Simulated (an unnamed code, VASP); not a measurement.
# CuF2 (CuF2 monolayer): VASP beside the unnamed code, part 2 of 2

One calculation is typed for both programs; each brings its own data sets. How far apart do they land? The cell is taken from a series of runs on this material, whose earlier steps may have relaxed, scaled, displaced or heated it; both programs get it as it stands.

VASP 6.6.1 and the unnamed code.

So far: The starting structure; the unnamed code: single point, r2SCAN, DFT+U.

**3. VASP: single point, r2SCAN, DFT+U**

Level of this step: r2SCAN, DFT+U (Cu d 3.9 eV), spin-polarised from an antiferromagnetic start; plane waves and PAW (Cu, F) (VASP).

The same cell, functional, mesh and smearing now go to VASP, with its own data sets.

Lines of VASP's logs that name or quote its potential files are left out.

Contents of INCAR:

```
SYSTEM = CuF2
PREC = Accurate
ENCUT = 580
EDIFF = 1E-06
NELM = 200
ISMEAR = -1
SIGMA = 0.03
LREAL = .FALSE.
ALGO = Normal
METAGGA = R2SCAN
LASPH = .TRUE.
NBANDS = 34
ISPIN = 2
MAGMOM = 0.8 -0.8 0.07 -0.07 -0 0
LDAU = .TRUE.
LDAUTYPE = 2
LDAUL = 2 -1
LDAUU = 3.9 0
LDAUJ = 0 0
LDAUPRINT = 1
LMAXMIX = 4
LORBIT = 11
LWAVE = .FALSE.
LCHARG = .FALSE.
ISIF = 2
GGA_COMPAT = .FALSE.
LMIXTAU = .TRUE.
KPAR = 2
```

Contents of POSCAR:

```
CuF2
1.0
    3.7327980000      0.0000000000      0.0000000000
    0.0000000000      7.4655960000      0.0000000000
    0.0000000000      0.0000000000     15.0000000000
Cu F
2 4
Direct
    0.0000000000      0.0000000000      0.5000000000
    0.0000000000      0.5000000000      0.5000000000
    0.5000000000      0.0000000000      0.5000000000
    0.5000000000      0.5000000000      0.5000000000
    0.0000000000      0.2500000000      0.5000000000
    0.0000000000      0.7500000000      0.5000000000
```

Contents of KPOINTS:

```
Automatic mesh
0
Gamma
7 4 1
0 0 0
```

PAW data sets: Cu and F (PBE family, release 64).

Started as:

```bash
$ mpirun -np 2 vasp_std
```

Numbers of over 12 decimals in the logs are rounded to 6 here.

Log:

```text
[banner, memory and clock lines left out]
running    2 mpi-ranks, on    1 nodes
 distrk:  each k-point on    1 cores,    2 groups
 distr:  one band on    1 cores,    1 groups

 POSCAR found type information on POSCAR CuF
 POSCAR found :  2 types and       6 ions
|                                                                             |
|               ----> ADVICE to this user running VASP <----                  |
|                                                                             |
|     You enforced a specific xc type in the INCAR file but a different       |
|     [... a line on the potential file left out ...]
|     I HOPE YOU KNOW WHAT YOU ARE DOING!                                     |
|                                                                             |

 LDA part: xc-table for (None), standard interpolation
 POSCAR, INCAR and KPOINTS ok, starting setup
 FFT: planning ... GRIDC
 FFT: planning ... GRID_SOFT
 FFT: planning ... GRID
 WAVECAR not read
 entering main loop
       N       E                     dE             d eps       ncg     rms          rms(c)
DAV:   1     0.558995859515E+03    0.55900E+03   -0.20294E+04  1632   0.131E+03
DAV:   2     0.606141690259E+02   -0.49838E+03   -0.44482E+03  2052   0.327E+02
DAV:   3    -0.533752325266E+02   -0.11399E+03   -0.11161E+03  2178   0.182E+02
DAV:   4    -0.587563819583E+02   -0.53811E+01   -0.53669E+01  2116   0.530E+01
DAV:   5    -0.588689978615E+02   -0.11262E+00   -0.11242E+00  2090   0.674E+00    0.150E+01
DAV:   6    -0.485997845997E+02    0.10269E+02   -0.33771E+01  2364   0.113E+02    0.520E+00
DAV:   7    -0.439094957518E+02    0.46903E+01   -0.57320E+00  2484   0.308E+01    0.387E+00
DAV:   8    -0.460723402475E+02   -0.21628E+01   -0.92502E-01  2450   0.267E+01    0.226E+00
DAV:   9    -0.430714252905E+02    0.30009E+01   -0.83214E-01  2382   0.170E+01    0.120E+00
DAV:  10    -0.431962508597E+02   -0.12483E+00   -0.23682E-01  2370   0.646E+00    0.469E-01
DAV:  11    -0.428840019842E+02    0.31225E+00   -0.68745E-02  2050   0.241E+00    0.193E-01
DAV:  12    -0.425958283265E+02    0.28817E+00   -0.49659E-02  2102   0.242E+00    0.123E-01
DAV:  13    -0.423803083307E+02    0.21552E+00   -0.40306E-02  1726   0.195E+00    0.984E-02
DAV:  14    -0.423004015133E+02    0.79907E-01   -0.85702E-02  1662   0.249E+00    0.128E-01
[...]
DAV:  28    -0.422930257259E+02   -0.15121E-03   -0.19304E-05  1800   0.493E-02    0.334E-03
DAV:  29    -0.422932176591E+02   -0.19193E-03   -0.11464E-04  1636   0.945E-02    0.318E-03
DAV:  30    -0.422938696049E+02   -0.65195E-03   -0.79896E-05  1634   0.850E-02    0.169E-03
DAV:  31    -0.422940313213E+02   -0.16172E-03   -0.30150E-05  1652   0.485E-02    0.171E-03
DAV:  32    -0.422940295221E+02    0.17993E-05   -0.73336E-06  1516   0.287E-02    0.186E-03
DAV:  33    -0.422940352371E+02   -0.57150E-05   -0.70672E-06  1492   0.280E-02    0.107E-03
DAV:  34    -0.422940362946E+02   -0.10575E-05   -0.51200E-06  1444   0.239E-02    0.465E-04
DAV:  35    -0.422940371996E+02   -0.90498E-06   -0.43078E-06  1444   0.209E-02
   1 F= -.42294037E+02 E0= -.42294037E+02  d E =-.205202E-10  mag=    -0.0000
```

From OUTCAR (step 3):

```text
ion  position               nearest neighbor table
   1  0.000  0.000  0.500-   3 1.87   5 1.87   6 1.87   3 1.87
   2  0.000  0.500  0.500-   4 1.87   5 1.87   6 1.87   4 1.87
   3  0.500  0.000  0.500-   1 1.87   1 1.87
   4  0.500  0.500  0.500-   2 1.87   2 1.87
   5  0.000  0.250  0.500-   1 1.87   2 1.87
   6  0.000  0.750  0.500-   1 1.87   2 1.87

  LATTYP: Found a simple orthorhombic cell.
 ALAT       =     3.7327980000
 B/A-ratio  =     2.0000000000
 C/A-ratio  =     4.0184333575

 Subroutine GETGRP returns: Found  8 space group operations
 (whereof  8 operations were pure point group operations)

The static configuration has the point symmetry D_2h.

 Found     12 irreducible k-points:

   k-points           NKPTS =     12   k-points in BZ     NKDIM =     12   number of bands    NBANDS=     34

   dimension x,y,z NGX =    30 NGY =   60 NGZ =  120
   dimension x,y,z NGXF=    60 NGYF=  120 NGZF=  240

   ENCUT  =  580.0 eV  42.63 Ry    6.53 a.u.   7.33 14.66 29.46*2*pi/ulx,y,z

   NELECT =      50.0000    total number of electrons

 k-points in reciprocal lattice and weights: Automatic mesh
   0.00000000  0.00000000  0.00000000       0.036
   0.14285714  0.00000000  0.00000000       0.071
   0.28571429  0.00000000  0.00000000       0.071
   0.42857143  0.00000000  0.00000000       0.071
   0.00000000  0.25000000  0.00000000       0.071
   0.14285714  0.25000000  0.00000000       0.143
   0.28571429  0.25000000  0.00000000       0.143
   0.42857143  0.25000000  0.00000000       0.143
   0.00000000  0.50000000  0.00000000       0.036
   0.14285714  0.50000000  0.00000000       0.071
   0.28571429  0.50000000  0.00000000       0.071
   0.42857143  0.50000000  0.00000000       0.071

atom =   1  type =  1  l = 2

 onsite density matrix

spin component  1

  0.9884  0.0000  0.0000 -0.0000 -0.0000
  0.0000  0.9810  0.0000  0.0000  0.0000
  0.0000  0.0000  0.9677  0.0000 -0.0004
 -0.0000  0.0000  0.0000  0.9809  0.0000
 -0.0000  0.0000 -0.0004  0.0000  1.0317

spin component  2

  0.9881 -0.0000 -0.0000  0.0000  0.0000
 -0.0000  0.9796 -0.0000  0.0000 -0.0000
 -0.0000 -0.0000  0.9594 -0.0000 -0.0084
  0.0000  0.0000 -0.0000  0.9796 -0.0000
  0.0000 -0.0000 -0.0084 -0.0000  0.2135

 occupancies and eigenvectors

  o =  0.2134  v =  0.0000  0.0000  0.0000  0.0000  0.0000  0.0000 -0.0000  0.0112  0.0000  0.9999      0.0000  0.0000  0.0000  0.0000  0.0000  0.0000  0.0000  0.0000  0.0000  0.0000
  o =  0.9595  v =  0.0000  0.0000  0.0000  0.0000  0.0000  0.0000 -0.0000 -0.9999 -0.0000  0.0112      0.0000  0.0000  0.0000  0.0000  0.0000  0.0000  0.0000  0.0000  0.0000  0.0000
  o =  0.9677  v =  0.0000  0.0000  1.0000  0.0000  0.0065  0.0000  0.0000  0.0000  0.0000  0.0000      0.0000  0.0000  0.0000  0.0000  0.0000  0.0000  0.0000  0.0000  0.0000  0.0000
  o =  0.9796  v =  0.0000  0.0000  0.0000  0.0000  0.0000  0.0000 -1.0000  0.0000 -0.0000 -0.0000      0.0000  0.0000  0.0000  0.0000  0.0000  0.0000  0.0000  0.0000  0.0000  0.0000
  o =  0.9796  v =  0.0000  0.0000  0.0000  0.0000  0.0000  0.0000 -0.0000 -0.0000  1.0000  0.0000      0.0000  0.0000  0.0000  0.0000  0.0000  0.0000  0.0000  0.0000  0.0000  0.0000
  o =  0.9809  v =  0.0000 -0.0000 -0.0000  1.0000 -0.0000  0.0000  0.0000  0.0000  0.0000  0.0000      0.0000  0.0000  0.0000  0.0000  0.0000  0.0000  0.0000  0.0000  0.0000  0.0000
  o =  0.9810  v =  0.0000  1.0000 -0.0000  0.0000 -0.0000  0.0000  0.0000  0.0000  0.0000  0.0000      0.0000  0.0000  0.0000  0.0000  0.0000  0.0000  0.0000  0.0000  0.0000  0.0000
  o =  0.9881  v =  0.0000  0.0000  0.0000  0.0000  0.0000  1.0000  0.0000  0.0000  0.0000  0.0000      0.0000  0.0000  0.0000  0.0000  0.0000  0.0000  0.0000  0.0000  0.0000  0.0000
  o =  0.9884  v =  1.0000  0.0000  0.0000  0.0000  0.0000  0.0000  0.0000  0.0000  0.0000  0.0000      0.0000  0.0000  0.0000  0.0000  0.0000  0.0000  0.0000  0.0000  0.0000  0.0000
  o =  1.0317  v =  0.0000 -0.0000  0.0065  0.0000 -1.0000  0.0000  0.0000  0.0000  0.0000  0.0000      0.0000  0.0000  0.0000  0.0000  0.0000  0.0000  0.0000  0.0000  0.0000  0.0000

atom =   2  type =  1  l = 2

 onsite density matrix

spin component  1

  0.9881 -0.0000  0.0000 -0.0000 -0.0000
 -0.0000  0.9796  0.0000 -0.0000 -0.0000
  0.0000  0.0000  0.9594  0.0000 -0.0084
 -0.0000 -0.0000  0.0000  0.9796 -0.0000
 -0.0000 -0.0000 -0.0084 -0.0000  0.2135

spin component  2

  0.9884  0.0000 -0.0000  0.0000  0.0000
  0.0000  0.9810  0.0000  0.0000 -0.0000
 -0.0000  0.0000  0.9677 -0.0000 -0.0004
  0.0000  0.0000 -0.0000  0.9809  0.0000
  0.0000 -0.0000 -0.0004  0.0000  1.0317

 occupancies and eigenvectors

  o =  0.2134  v =  0.0000 -0.0000 -0.0112 -0.0000 -0.9999  0.0000  0.0000  0.0000  0.0000  0.0000      0.0000  0.0000  0.0000  0.0000  0.0000  0.0000  0.0000  0.0000  0.0000  0.0000
  o =  0.9595  v =  0.0000 -0.0000 -0.9999  0.0000  0.0112  0.0000  0.0000  0.0000  0.0000  0.0000      0.0000  0.0000  0.0000  0.0000  0.0000  0.0000  0.0000  0.0000  0.0000  0.0000
  o =  0.9677  v =  0.0000  0.0000  0.0000  0.0000  0.0000  0.0000  0.0000  1.0000  0.0000  0.0065      0.0000  0.0000  0.0000  0.0000  0.0000  0.0000  0.0000  0.0000  0.0000  0.0000
  o =  0.9796  v =  0.0000  1.0000 -0.0000 -0.0000  0.0000  0.0000  0.0000  0.0000  0.0000  0.0000      0.0000  0.0000  0.0000  0.0000  0.0000  0.0000  0.0000  0.0000  0.0000  0.0000
  o =  0.9796  v =  0.0000  0.0000  0.0000  1.0000 -0.0000  0.0000  0.0000  0.0000  0.0000  0.0000      0.0000  0.0000  0.0000  0.0000  0.0000  0.0000  0.0000  0.0000  0.0000  0.0000
  o =  0.9809  v =  0.0000  0.0000  0.0000  0.0000  0.0000  0.0000  0.0000 -0.0000  1.0000  0.0000      0.0000  0.0000  0.0000  0.0000  0.0000  0.0000  0.0000  0.0000  0.0000  0.0000
  o =  0.9810  v =  0.0000  0.0000  0.0000  0.0000  0.0000  0.0000 -1.0000  0.0000  0.0000  0.0000      0.0000  0.0000  0.0000  0.0000  0.0000  0.0000  0.0000  0.0000  0.0000  0.0000
  o =  0.9881  v =  1.0000  0.0000  0.0000  0.0000  0.0000  0.0000  0.0000  0.0000  0.0000  0.0000      0.0000  0.0000  0.0000  0.0000  0.0000  0.0000  0.0000  0.0000  0.0000  0.0000
  o =  0.9884  v =  0.0000  0.0000  0.0000  0.0000  0.0000  1.0000  0.0000  0.0000  0.0000  0.0000      0.0000  0.0000  0.0000  0.0000  0.0000  0.0000  0.0000  0.0000  0.0000  0.0000
  o =  1.0317  v =  0.0000  0.0000  0.0000  0.0000  0.0000  0.0000  0.0000 -0.0065  0.0000  1.0000      0.0000  0.0000  0.0000  0.0000  0.0000  0.0000  0.0000  0.0000  0.0000  0.0000

 average (electrostatic) potential at core
       1 -81.6005       2 -81.6005       3 -87.4235       4 -87.4235       5 -87.4459
       6 -87.4459

 E-fermi :  -5.8587

 spin component 1
 k-point     1 :       0.0000    0.0000    0.0000
  band No.  band energies     occupation
    ...
     21      -7.8634      1.00000
     22      -7.5898      1.00000
     23      -7.5813      1.00000
     24      -7.1915      1.00000
     25      -7.1073      1.00000
     26      -3.3538      0.00000
     27      -0.7027      0.00000
     28       1.0131      0.00000
     29       1.4131      0.00000
     30       2.0595      0.00000
    ...

 k-point     2 :       0.1429    0.0000    0.0000
  band No.  band energies     occupation
    ...
     21      -7.6921      1.00000
     22      -7.5396      1.00000
     23      -7.4983      1.00000
     24      -7.1785      1.00000
     25      -7.1039      1.00000
     26      -3.0312      0.00000
     27      -0.3529      0.00000
     28       1.1889      0.00000
     29       1.6422      0.00000
     30       2.2631      0.00000
    ...

 k-point     3 :       0.2857    0.0000    0.0000
  band No.  band energies     occupation
    ...
     21      -7.3247      1.00000
     22      -7.2759      1.00000
     23      -7.2034      1.00000
     24      -7.0962      1.00000
     25      -7.0783      1.00000
     26      -2.4204      0.00000
     27       0.5789      0.00000
     28       1.6942      0.00000
     29       2.3228      0.00000
     30       2.8114      0.00000
    ...

 k-point     4 :       0.4286    0.0000    0.0000
  band No.  band energies     occupation
    ...
     21      -7.1978      1.00000
     22      -7.0900      1.00000
     23      -6.9647      1.00000
     24      -6.9008      1.00000
     25      -6.8537      1.00000
     26      -2.0099      0.00000
     27       1.7492      0.00000
     28       2.3887      0.00000
     29       2.9467      0.00000
     30       3.3437      0.00000
    ...

 k-point     5 :       0.0000    0.2500    0.0000
  band No.  band energies     occupation
    ...
     21      -7.7652      1.00000
     22      -7.6260      1.00000
     23      -7.5264      1.00000
     24      -7.2455      1.00000
     25      -7.2084      1.00000
     26      -3.3306      0.00000
     27      -0.4347      0.00000
     28       1.1480      0.00000
     29       1.3092      0.00000
     30       1.5891      0.00000
    ...

 k-point     6 :       0.1429    0.2500    0.0000
  band No.  band energies     occupation
    ...
     21      -7.6475      1.00000
     22      -7.6442      1.00000
     23      -7.3953      1.00000
     24      -7.2162      1.00000
     25      -7.2042      1.00000
     26      -3.0063      0.00000
     27      -0.1171      0.00000
     28       1.3201      0.00000
     29       1.5245      0.00000
     30       1.8168      0.00000
    ...

  Total       -0.6347588     -0.6582996     -0.1954713      0.0000000      0.0000000      0.0000000
  in kB       -2.4329269     -2.5231550     -0.7492098      0.0000000      0.0000000      0.0000000
  external PRESSURE =      -1.9017639 kB  Pullay stress =       0.0000000 kB

  energy-cutoff  :      580.00
  volume of cell :      418.01
      direct lattice vectors                 reciprocal lattice vectors
     3.732798000  0.000000000  0.000000000     0.267895557  0.000000000  0.000000000
     0.000000000  7.465596000  0.000000000     0.000000000  0.133947779  0.000000000
     0.000000000  0.000000000 15.000000000     0.000000000  0.000000000  0.066666667

 POSITION                                       TOTAL-FORCE (eV/Angst)
 -----------------------------------------------------------------------------------
      0.00000      0.00000      7.50000         0.000000     -0.000000     -0.000000
      0.00000      3.73280      7.50000         0.000000     -0.000000     -0.000000
      1.86640      0.00000      7.50000         0.000000      0.000000     -0.000000
      1.86640      3.73280      7.50000         0.000000      0.000000     -0.000000
      0.00000      1.86640      7.50000        -0.000000     -0.000000      0.000000
      0.00000      5.59920      7.50000        -0.000000     -0.000000      0.000000
 -----------------------------------------------------------------------------------
    total drift:                                0.000000      0.000000      0.000000

  FREE ENERGIE OF THE ION-ELECTRON SYSTEM (eV)
  ---------------------------------------------------
  free  energy   TOTEN  =       -42.2940371996 eV

  energy  without entropy=      -42.2940371996  energy(sigma->0) =      -42.29403720

 total charge
# of ion       s       p       d       tot
------------------------------------------
    1        0.319   0.366   9.051   9.736
    2        0.319   0.366   9.051   9.736
    3        1.729   4.407   0.000   6.137
    4        1.729   4.407   0.000   6.137
    5        1.731   4.404   0.000   6.135
    6        1.731   4.404   0.000   6.135
--------------------------------------------------
tot          7.558  18.356  18.102  44.016

 magnetization (x)
# of ion       s       p       d       tot
------------------------------------------
    1       -0.002   0.001   0.830   0.828
    2        0.002  -0.001  -0.830  -0.828
    3        0.005   0.061   0.000   0.066
    4       -0.005  -0.061   0.000  -0.066
    5        0.000   0.000   0.000   0.000
    6        0.000   0.000   0.000   0.000
--------------------------------------------------
tot          0.000   0.000   0.000   0.000

[... 1 further part left out ...]
```

The magnetic state follows from one typed start and may not be the lowest. The gap is read on the k-mesh alone, so it is an upper bound where the band edges lie off the mesh. The PAW data sets were made with PBE, which is usual practice but a small mismatch for other functionals.

**4. Differences**

Known differences besides the potentials themselves: VASP starts from the moments at which the unnamed code ended; U acts on the PAW sphere in VASP and on atomic orbitals in the unnamed code, so only states and trends compare; VASP keeps PBE cores, the unnamed code makes them for the functional; the data sets hold 66 valence electrons in the unnamed code (on its default PAW (the set named soft_2) files) and 50 in VASP; the cutoff is 500 eV in the unnamed code and 580 eV in VASP; site moments are counted in spheres of each program's own size. Total energies have different zeros and are not compared.

Compared:

```
              quantity  unnamed  VASP  difference
gap on the k mesh (eV)   2.846  3.175      -0.329
    moment on Cu1 (μB)    0.80   0.83       -0.03
    moment on Cu2 (μB)   -0.80  -0.83       +0.03
     moment on F3 (μB)    0.07   0.07       +0.01
     moment on F4 (μB)   -0.07  -0.07       -0.01
```

A gap on the mesh is an upper bound, since the band edges may lie between its points. Where the cell holds vacuum, a pressure given here is an average over it and none of the material.

**5. Outcome**

| Item | Value |
| --- | --- |
| difference in gap on the k mesh (single point, r2SCAN, DFT+U) | -0.33 eV |

The difference in gap on the k mesh is -0.33 eV (single point, r2SCAN, DFT+U). The data sets hold unlike numbers of valence electrons (66 in the unnamed code and 50 in VASP), so part of the differences may come from the potentials. What causes the difference of the single point, r2SCAN, DFT+U pair stays open here. How closely two codes agree says nothing of how well the functional describes the real material.

[Lines on the potential files, build, host, timing and source positions are cut from VASP's logs without a mark.]

[Logs are printed without paths, hosts, clocks, repeated set-up lines and the standing remarks that a program may print on its own settings, such as how far it seeks lower states.]

[Hosts, paths, dates, database ids (printed as entryN), source tags and the programs' standing remarks are cut or masked in the printed files.]

[VASP runs that did not converge can be left out without a line of their own.]
